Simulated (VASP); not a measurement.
# Rb2Pd (I4/mmm) in VASP: further runs

Runs on Rb2Pd. Level: r2SCAN. Tasks: single point.

Everything below comes from runs of VASP 6.6.1. Logs are shortened: lines on timing, memory, paths and dates and some standing lists are left out, and cuts for length are marked.

## Step 1: The cell of the first run

The structure is tetragonal, space group I4/mmm (No. 139). The conventional cell has a = 5.831 Å, b = 5.831 Å, c = 8.123 Å, α = 90.00°, β = 90.00°, γ = 90.00°. Within 4.7 Å of Rb (site symmetry -4m2) lie 4 Pd at 3.55 Å and 6 Rb at 4.06 to 4.12 Å. Pd (site symmetry 4/mmm) has 8 Rb at 3.55 Å within 4.7 Å.

## Step 2: Single point, r2SCAN (strain -0.0150 x Voigt [0, 0, 1, 0, 0, 0])

The input, POSCAR:

```
Rb2Pd
1.0
    0.0000000000      4.1232180000      4.0613697300
    4.1232180000      0.0000000000      4.0613697300
    4.1232180000      4.1232180000      0.0000000000
Rb Pd
2 1
Direct
    0.2500000000      0.2500000000      0.2500000000
    0.7500000000      0.7500000000      0.7500000000
    0.0000000000      0.0000000000      0.0000000000
```

The input, INCAR.step1:

```
PREC = Accurate
ENCUT = 520
ISMEAR = 0
SIGMA = 0.05
LREAL = F
LASPH = T
NELM = 80
NBANDS = 21
GGA = PE
ALGO = Normal
EDIFF = 1E-4
LWAVE = T
LCHARG = F
```

The input, INCAR.step2:

```
PREC = Accurate
ENCUT = 520
EDIFF = 1E-7
ISMEAR = 0
SIGMA = 0.05
LREAL = F
LASPH = T
NELM = 80
ALGO = Normal
ISIF = 2
LWAVE = F
LCHARG = T
METAGGA = R2SCAN
LMIXTAU = T
LELF = T
LVHAR = T
NBANDS = 21
ISTART = 1
```

The input, KPOINTS:

```
Automatic mesh
0
Gamma
  6 6 6
```

Potentials or basis: VASP PAW PBE potentials, release 64 (Rb_sv, Pd).

On the command line:

```bash
$ cat potpaw_PBE.64/Rb_sv/POTCAR potpaw_PBE.64/Pd/POTCAR > POTCAR
$ cp INCAR.step1 INCAR
$ mpirun -np 1 vasp_std > vasp.out
$ cp INCAR.step2 INCAR
$ mpirun -np 1 vasp_std > vasp.out
```

OUTCAR:

```text
PREC = Accurate
   ENCUT = 520
   EDIFF = 1E-7
   ISMEAR = 0
   LREAL = F
   LASPH = T
   NELM = 80
   ISIF = 2
   METAGGA = R2SCAN
   ISTART = 1

 ion  position               nearest neighbor table
   1  0.250  0.250  0.250-   3 3.55   3 3.55   3 3.55   3 3.55   2 4.06   2 4.06   2 4.12   2 4.12
                             2 4.12   2 4.12
   2  0.750  0.750  0.750-   3 3.55   3 3.55   3 3.55   3 3.55   1 4.06   1 4.06   1 4.12   1 4.12
                             1 4.12   1 4.12
   3  0.000  0.000  0.000-   2 3.55   1 3.55   2 3.55   1 3.55   2 3.55   2 3.55   1 3.55   1 3.55

  LATTYP: Found a body centered tetragonal cell.
 ALAT       =     5.8311108162
 C/A-ratio  =     1.3930003589

  Lattice vectors:

 A1 = (   0.0000000000,  -4.1232180000,  -4.0613697300)
 A2 = (   0.0000000000,   4.1232180000,  -4.0613697300)
 A3 = (   4.1232180000,   0.0000000000,   4.0613697300)

Analysis of symmetry for initial positions (statically):
=====================================================================
 Subroutine PRICEL returns:
 Original cell was already a primitive cell.

 Routine SETGRP: Setting up the symmetry group for a
 body centered tetragonal supercell.

 Subroutine GETGRP returns: Found 16 space group operations
 (whereof 16 operations were pure point group operations)
 out of a pool of 16 trial point group operations.

The static configuration has the point symmetry D_4h.

Analysis of symmetry for dynamics (positions and initial velocities):
=====================================================================
 Subroutine PRICEL returns:
 Original cell was already a primitive cell.

 Routine SETGRP: Setting up the symmetry group for a
 body centered tetragonal supercell.

 Subroutine GETGRP returns: Found 16 space group operations
 (whereof 16 operations were pure point group operations)
 out of a pool of 16 trial point group operations.

The dynamic configuration has the point symmetry D_4h.

 Subroutine INISYM returns: Found 16 space group operations
 (whereof 16 operations are pure point group operations),
 and found     1 'primitive' translations

----------------------------------------------------------------------------------------

                                     Primitive cell

  volume of cell :     138.0941

  direct lattice vectors                    reciprocal lattice vectors
     0.000000000  4.123218000  4.061369730    -0.121264507  0.121264507  0.123111175
     4.123218000  0.000000000  4.061369730     0.121264507 -0.121264507  0.123111175
     4.123218000  4.123218000  0.000000000     0.121264507  0.121264507 -0.123111175

  length of vectors
     5.787542722  5.787542722  5.831110816     0.211107847  0.211107847  0.211107847

  position of ions in fractional coordinates (direct lattice)
     0.250000000  0.250000000  0.250000000
     0.750000000  0.750000000  0.750000000
     0.000000000  0.000000000  0.000000000

  ion indices of the primitive-cell ions
   primitive index   ion index
                 1           1
                 2           2
                 3           3

----------------------------------------------------------------------------------------

 KPOINTS: Automatic mesh

Automatic generation of k-mesh.
 Grid dimensions read from file:
 generate k-points for:    6    6    6

 Generating k-lattice:

  Cartesian coordinates                     Fractional coordinates (reciprocal lattice)
    -0.020210751  0.020210751  0.020518529     0.166666667  0.000000000  0.000000000
     0.020210751 -0.020210751  0.020518529     0.000000000  0.166666667  0.000000000
     0.020210751  0.020210751 -0.020518529     0.000000000  0.000000000  0.166666667

  Length of vectors
     0.035184641  0.035184641  0.035184641

  Shift w.r.t. Gamma in fractional coordinates (k-lattice)
     0.000000000  0.000000000  0.000000000

 Subroutine IBZKPT returns following result:
 ===========================================

 Found     30 irreducible k-points:

 Following reciprocal coordinates:
            Coordinates               Weight
  0.000000  0.000000  0.000000      1.000000
  0.166667  0.000000  0.000000      8.000000
  0.333333  0.000000  0.000000      8.000000
  0.500000 -0.000000  0.000000      4.000000
  0.166667  0.166667  0.000000      2.000000
  0.333333  0.166667  0.000000      8.000000
[... 16 lines left out ...]
  0.333333  0.000000  0.333333      4.000000
  0.500000  0.000000  0.333333     16.000000
 [... further k-points ...]
   k-points           NKPTS =     30   k-points in BZ     NKDIM =     30   number of bands    NBANDS=     21
   number of dos      NEDOS =    301   number of ions     NIONS =      3
   total plane-waves  NPLWV = 110592
   dimension x,y,z NGX =    48 NGY =   48 NGZ =   48
   dimension x,y,z NGXF=    96 NGYF=   96 NGZF=   96
   ions per type =               2   1
   NGX,Y,Z   is equivalent  to a cutoff of  13.79, 13.79, 13.68 a.u.
   NGXF,Y,Z  is equivalent  to a cutoff of  27.58, 27.58, 27.37 a.u.
 SYSTEM =  unknown system
   PREC   = accura    normal or accurate (medium, high low for compatibility)
   ISTART =      1    job   : 0-new  1-cont  2-samecut
   ICHARG =      0    charge: 1-file 2-atom 10-const
   ISPIN  =      1    spin polarized calculation?
   LNONCOLLINEAR =      F non collinear calculations
   LSORBIT =      F    spin-orbit coupling
   LASPH  =      T    aspherical Exc in radial PAW
   ENCUT  =  520.0 eV  38.22 Ry    6.18 a.u.  10.76 10.76 10.84*2*pi/ulx,y,z
   NELM   =     80;   NELMIN=  2; NELMDL=  0     # of ELM steps
   EDIFF  = 0.1E-06   stopping-criterion for ELM
   LREAL  =      F    real-space projection
   EDIFFG = 0.1E-05   stopping-criterion for IOM
   NSW    =      0    number of steps for IOM
   IBRION =     -1    ionic relax: 0-MD 1-quasi-New 2-CG
   NFREE  =      0    steps in history (QN), initial steepest desc. (CG)
   ISIF   =      2    stress and relaxation
   ISYM   =      2    0-nonsym 1-usesym 2-fastsym
   POTIM  = 0.5000    time-step for ionic-motion
   TEBEG  =    0.0;   TEEND  =   0.0 temperature during run
   PSTRESS=    0.0 pullay stress
   NELECT =      28.0000    total number of electrons
   NUPDOWN=      -1.0000    fix difference up-down
   EMIN   =  10.00;   EMAX   =-10.00  energy-range for DOS
   EFERMI =   0.00;   METHOD = LEGACY
   ISMEAR =     0;   SIGMA  =   0.05  broadening in eV -4-tet -1-fermi 0-gaus
   EFERMI_NEDOS =   21; number of points for ismear=-14 and -15
   IALGO  =     38    algorithm
   IMIX   =      4    mixing-type and parameters
     AMIX     =   0.40;   BMIX     =  1.00
     AMIX_MAG =   1.60;   BMIX_MAG =  1.00
  volume/ion in A,a.u.               =      46.03       310.63
  Fermi-wavevector in a.u.,A,eV,Ry     =   0.961765  1.817473 12.585289  0.924993
  Thomas-Fermi vector in A             =   2.091166
   LORBIT       =      0    0 simple, 1 ext, 2 COOP (PROOUT), +10 PAW based schemes
   METAGGA = R2SCAN    functional components
   LHFCALC =     F    Hartree Fock is set to
   AEXX    =    0.0000 exact exchange contribution
   IVDW    =     0    specifies the selected vdW correction
   LEPSILON=     F    determine dielectric tensor
   LRPA    =     F    only Hartree local field effects (RPA)
 non-spin polarized calculation
 Gauss-broadening in eV      SIGMA  =   0.05
  energy-cutoff  :      520.00
  volume of cell :      138.09
 maximum number of plane-waves:      3748
 NGX is ok and might be reduce to    48
   NGX = 21   NGY = 21   NGZ = 21

 number of electron      27.9999999 magnetization

 Free energy of the ion-electron system (eV)
  ---------------------------------------------------
  ext. energy  EPLUGINS =         0.00000000
  ---------------------------------------------------
  free energy    TOTEN  =       -50.44954989 eV

  energy without entropy =      -50.44954989  energy(sigma->0) =      -50.44954989

 E-fermi :   0.8718     XC(G=0):  -7.4074

 val. band max:        0.5957150794   @ k =   0.5000   0.5000   0.0000
 cond. band min:       1.5970599257   @ k =   0.5000  -0.0000   0.0000
 fundamental gap:      1.0013448463
 Fermi energy:         0.8718497875

 k-point     1 :       0.0000    0.0000    0.0000
  band No.  band energies     occupation
      1     -27.9155      2.00000
      2     -27.8550      2.00000
      3     -11.6099      2.00000
      4     -11.5725      2.00000
      5     -11.5725      2.00000
      6     -11.3338      2.00000
[... 13 lines left out ...]
     20       5.2973      0.00000
     21       8.6883      0.00000

 k-point     2 :       0.1667    0.0000    0.0000
  band No.  band energies     occupation
      1     -27.9113      2.00000
      2     -27.8590      2.00000
      3     -11.5936      2.00000
      4     -11.5600      2.00000
      5     -11.5581      2.00000
      6     -11.3579      2.00000
[... 13 lines left out ...]
     20       6.1106      0.00000
     21       7.5439      0.00000

 k-point     3 :       0.3333    0.0000    0.0000
  band No.  band energies     occupation
      1     -27.9000      2.00000
      2     -27.8698      2.00000
      3     -11.5491      2.00000
      4     -11.5240      2.00000
      5     -11.5177      2.00000
      6     -11.4194      2.00000
[... 13 lines left out ...]
     20       6.1076      0.00000
     21       6.5395      0.00000
[... 457 lines left out ...]
 k-point    23 :       0.3333    0.0000    0.3333
  band No.  band energies     occupation
      1     -27.9007      2.00000
      2     -27.8688      2.00000
      3     -11.6423      2.00000
      4     -11.6043      2.00000
      5     -11.6009      2.00000
      6     -11.3463      2.00000
[... 13 lines left out ...]
     20       5.7036      0.00000
     21       6.9766      0.00000

 k-point    24 :       0.5000    0.0000    0.3333
  band No.  band energies     occupation
      1     -27.8943      2.00000
      2     -27.8749      2.00000
      3     -11.6547      2.00000
      4     -11.6312      2.00000
      5     -11.5961      2.00000
      6     -11.3271      2.00000
[... 13 lines left out ...]
     20       5.7734      0.00000
     21       6.5318      0.00000

 [... further k-points ...]

------------------------ aborting loop because EDIFF is reached ----------------------------------------

  FORCE on cell =-STRESS in cart. coord.  units (eV):
  Direction    XX          YY          ZZ          XY          YZ          ZX
  --------------------------------------------------------------------------------------
  -------------------------------------------------------------------------------------
  Total       -0.3908462     -0.3908462     -0.1983618      0.0000000      0.0000000     -0.0000000
  in kB       -4.5346249     -4.5346249     -2.3014077      0.0000000      0.0000000     -0.0000000
  external PRESSURE =      -3.7902191 kB  Pullay stress =       0.0000000 kB

 VOLUME and BASIS-vectors are now :
 -----------------------------------------------------------------------------
  energy-cutoff  :      520.00
  volume of cell :      138.09
      direct lattice vectors                 reciprocal lattice vectors
     0.000000000  4.123218000  4.061369730    -0.121264507  0.121264507  0.123111175
     4.123218000  0.000000000  4.061369730     0.121264507 -0.121264507  0.123111175
     4.123218000  4.123218000  0.000000000     0.121264507  0.121264507 -0.123111175

 POSITION                                       TOTAL-FORCE (eV/Angst)
 -----------------------------------------------------------------------------------
      2.06161      2.06161      2.03068         0.000000      0.000000     -0.000000
      6.18483      6.18483      6.09205        -0.000000     -0.000000      0.000000
      0.00000      0.00000      0.00000         0.000000      0.000000     -0.000000
 -----------------------------------------------------------------------------------
    total drift:                               -0.000000     -0.000000     -0.000000

  FREE ENERGIE OF THE ION-ELECTRON SYSTEM (eV)
  ---------------------------------------------------
  free  energy   TOTEN  =       -50.4495498898 eV

  energy  without entropy=      -50.4495498898  energy(sigma->0) =      -50.44954989
```

Run time: 12 min. Hardware: 1 thread of Oxide Virtual Turin-like, shared host; peak memory 0.37 GiB.

Results:

| Property | Result |
| --- | --- |
| Free energy | -50.4495 eV |
| Pressure | -0.4 GPa |
| Band gap on the k mesh | 1.00 eV (least direct gap 1.14 eV) |

Caveat: the cell differs from its parent crystal (strain -0.0150 x Voigt [0, 0, 1, 0, 0, 0]); the PAW data sets were made with another functional, which shifts forces and pressure a little. A k mesh can miss the band edges.

## Step 3: Single point, r2SCAN (strain +0.0150 x Voigt [0, 0, 1, 0, 0, 0])

The input, POSCAR:

```
Rb2Pd
1.0
    0.0000000000      4.1232180000      4.1850662700
    4.1232180000      0.0000000000      4.1850662700
    4.1232180000      4.1232180000      0.0000000000
Rb Pd
2 1
Direct
    0.2500000000      0.2500000000      0.2500000000
    0.7500000000      0.7500000000      0.7500000000
    0.0000000000      0.0000000000      0.0000000000
```

The input, INCAR.step1:

```
SYSTEM = Rb2Pd
PREC = Accurate
ENCUT = 520
ISMEAR = 0
SIGMA = 0.05
LREAL = .False.
LASPH = .True.
NELM = 80
NBANDS = 21
GGA = PE
ALGO = Normal
EDIFF = 1E-4
LWAVE = .True.
LCHARG = .False.
```

The input, INCAR.step2:

```
SYSTEM = Rb2Pd
PREC = Accurate
ENCUT = 520
EDIFF = 1E-7
ISMEAR = 0
SIGMA = 0.05
LREAL = .False.
LASPH = .True.
NELM = 80
ALGO = Normal
ISIF = 2
LWAVE = .False.
LCHARG = .True.
METAGGA = R2SCAN
LMIXTAU = .True.
LELF = .True.
LVHAR = .True.
NBANDS = 21
ISTART = 1
```

The input, KPOINTS:

```
Automatic mesh
0
Gamma
  6 6 6
  0 0 0
```

Potentials or basis: VASP PAW PBE potentials, release 64 (Rb_sv, Pd).

On the command line:

```bash
$ cat potpaw_PBE.64/Rb_sv/POTCAR potpaw_PBE.64/Pd/POTCAR > POTCAR
$ cp INCAR.step1 INCAR
$ mpirun -np 1 vasp_std > vasp.out
$ cp INCAR.step2 INCAR
$ mpirun -np 1 vasp_std > vasp.out
```

Run time: 15 min. Hardware: 1 thread of Oxide Virtual Turin-like, shared host; peak memory 0.38 GiB.

Results (log left out):

```
Free energy            : -50.4365 eV
Pressure               : -0.6 GPa
Band gap on the k mesh : 1.00 eV (least direct gap 1.13 eV)
```

Stress tensor (GPa, compression positive):
```
-0.56  0.00  0.00
 0.00 -0.56  0.00
 0.00  0.00 -0.78
```

Levels at points of the mesh, in eV from the valence-band top:
```
           k point  band 10  band 11  band 12  band 13  band 14  band 15  band 16  band 17  band 18  band 19
(0.00, 0.00, 0.00)    -0.61    -0.60    -0.50    -0.50    -0.50     2.65     2.71     2.71     4.52     4.54
(0.50, 0.00, 0.00)    -0.57    -0.56    -0.53    -0.52    -0.33     1.00     3.41     3.48     4.77     4.85
(0.50, 0.50, 0.00)    -0.66    -0.53    -0.53    -0.49    -0.02     1.10     2.57     3.68     3.68     4.54
(0.50, 0.00, 0.50)    -0.67    -0.53    -0.52    -0.50     0.00     1.16     2.59     3.62     3.63     4.46
```

Caveat: the cell differs from its parent crystal (strain +0.0150 x Voigt [0, 0, 1, 0, 0, 0]); the PAW data sets were made with another functional, which shifts forces and pressure a little.

## Step 4: Single point, r2SCAN (strain +0.0300 x Voigt [0, 0, 1, 0, 0, 0])

The input, POSCAR:

```
Rb2Pd
1.0
    0.0000000000      4.1232180000      4.2469145400
    4.1232180000      0.0000000000      4.2469145400
    4.1232180000      4.1232180000      0.0000000000
Rb Pd
2 1
Direct
    0.2500000000      0.2500000000      0.2500000000
    0.7500000000      0.7500000000      0.7500000000
    0.0000000000      0.0000000000      0.0000000000
```

The input, INCAR.step1:

```
SYSTEM = Rb2Pd
PREC     = Accurate       ! precision mode
ENCUT    = 520            ! plane-wave cutoff, eV
ISMEAR   = 0              ! smearing method
SIGMA    = 0.05           ! smearing width, eV
LREAL    = .FALSE.        ! projectors in reciprocal space
LASPH    = .TRUE.         ! aspherical terms in the spheres
NELM     = 60             ! most SCF steps
NBANDS   = 21             ! bands
GGA      = PE             ! functional
ALGO     = Normal         ! electronic algorithm
EDIFF    = 1E-4           ! SCF threshold, eV
LWAVE    = .TRUE.         ! write WAVECAR
LCHARG   = .FALSE.        ! write CHGCAR
```

The input, INCAR.step2:

```
SYSTEM = Rb2Pd
PREC     = Accurate       ! precision mode
ENCUT    = 520            ! plane-wave cutoff, eV
EDIFF    = 1E-6           ! SCF threshold, eV
ISMEAR   = 0              ! smearing method
SIGMA    = 0.05           ! smearing width, eV
LREAL    = .FALSE.        ! projectors in reciprocal space
LASPH    = .TRUE.         ! aspherical terms in the spheres
NELM     = 60             ! most SCF steps
ALGO     = Normal         ! electronic algorithm
ISIF     = 2              ! what is computed and relaxed
LWAVE    = .FALSE.        ! write WAVECAR
LCHARG   = .FALSE.        ! write CHGCAR
METAGGA  = R2SCAN         ! meta-GGA
LMIXTAU  = .TRUE.       
NBANDS   = 21             ! bands
ISTART   = 1
```

The input, KPOINTS:

```
Automatic mesh
0
G
  6 6 6
  0 0 0
```

On the command line:

```bash
$ cat potpaw_PBE.64/Rb_sv/POTCAR potpaw_PBE.64/Pd/POTCAR > POTCAR
$ cp INCAR.step1 INCAR
$ mpirun -np 1 vasp_std > vasp.out
$ cp INCAR.step2 INCAR
$ mpirun -np 1 vasp_std > vasp.out
```

Wall time 16 min (1 thread of Oxide Virtual Turin-like, shared host); peak memory 0.38 GiB.

It converged, with:

| Quantity | Value |
| --- | --- |
| Free energy | -50.4247 eV |
| Pressure | -0.7 GPa |
| Band gap on the k mesh | 0.99 eV (least direct gap 1.10 eV) |

Stress tensor (GPa, compression positive):
```
-0.60  0.00  0.00
 0.00 -0.60  0.00
 0.00  0.00 -1.04
```

Levels at points of the mesh, in eV from the valence-band top:
```csv
k point,band 11,band 12,band 13,band 14,band 15,band 16,band 17,band 18
"(0.00, 0.00, 0.00)",-0.57,-0.49,-0.49,-0.48,2.62,2.73,2.73,4.47
"(0.50, 0.00, 0.00)",-0.54,-0.51,-0.50,-0.32,0.99,3.36,3.49,4.70
"(0.50, 0.50, 0.00)",-0.52,-0.52,-0.47,-0.04,1.06,2.55,3.68,3.68
"(0.50, 0.00, 0.50)",-0.51,-0.49,-0.48,0.00,1.17,2.58,3.55,3.58
```

Caveat: the cell differs from its parent crystal (strain +0.0300 x Voigt [0, 0, 1, 0, 0, 0]); the PAW data sets were made with another functional, which shifts forces and pressure a little. A k mesh can miss the band edges.

## Step 5: Summary

```csv
cell,gap on the mesh (eV),pressure (GPa)
"a = 5.788, b = 5.788, c = 5.831 Å, angles 59.8, 59.8, 60.5°, 3 atoms",1.00,-0.4
"a = 5.875, b = 5.875, c = 5.831 Å, angles 60.2, 60.2, 59.5°, 3 atoms",1.00,-0.6
"a = 5.919, b = 5.919, c = 5.831 Å, angles 60.5, 60.5, 59.0°, 3 atoms",0.99,-0.7
```

Alike in all rows: task single point; level r2SCAN; potentials or basis VASP PAW PBE potentials, release 64 (Rb_sv, Pd); no spin polarisation; k mesh 6 × 6 × 6; cutoff (eV) 520; smearing gaussian 0.05 eV.

Caveats: the PAW data sets were made with another functional, which shifts forces and pressure a little.

Total energies depend on the potentials used, so only differences within one code and one set of settings carry meaning.
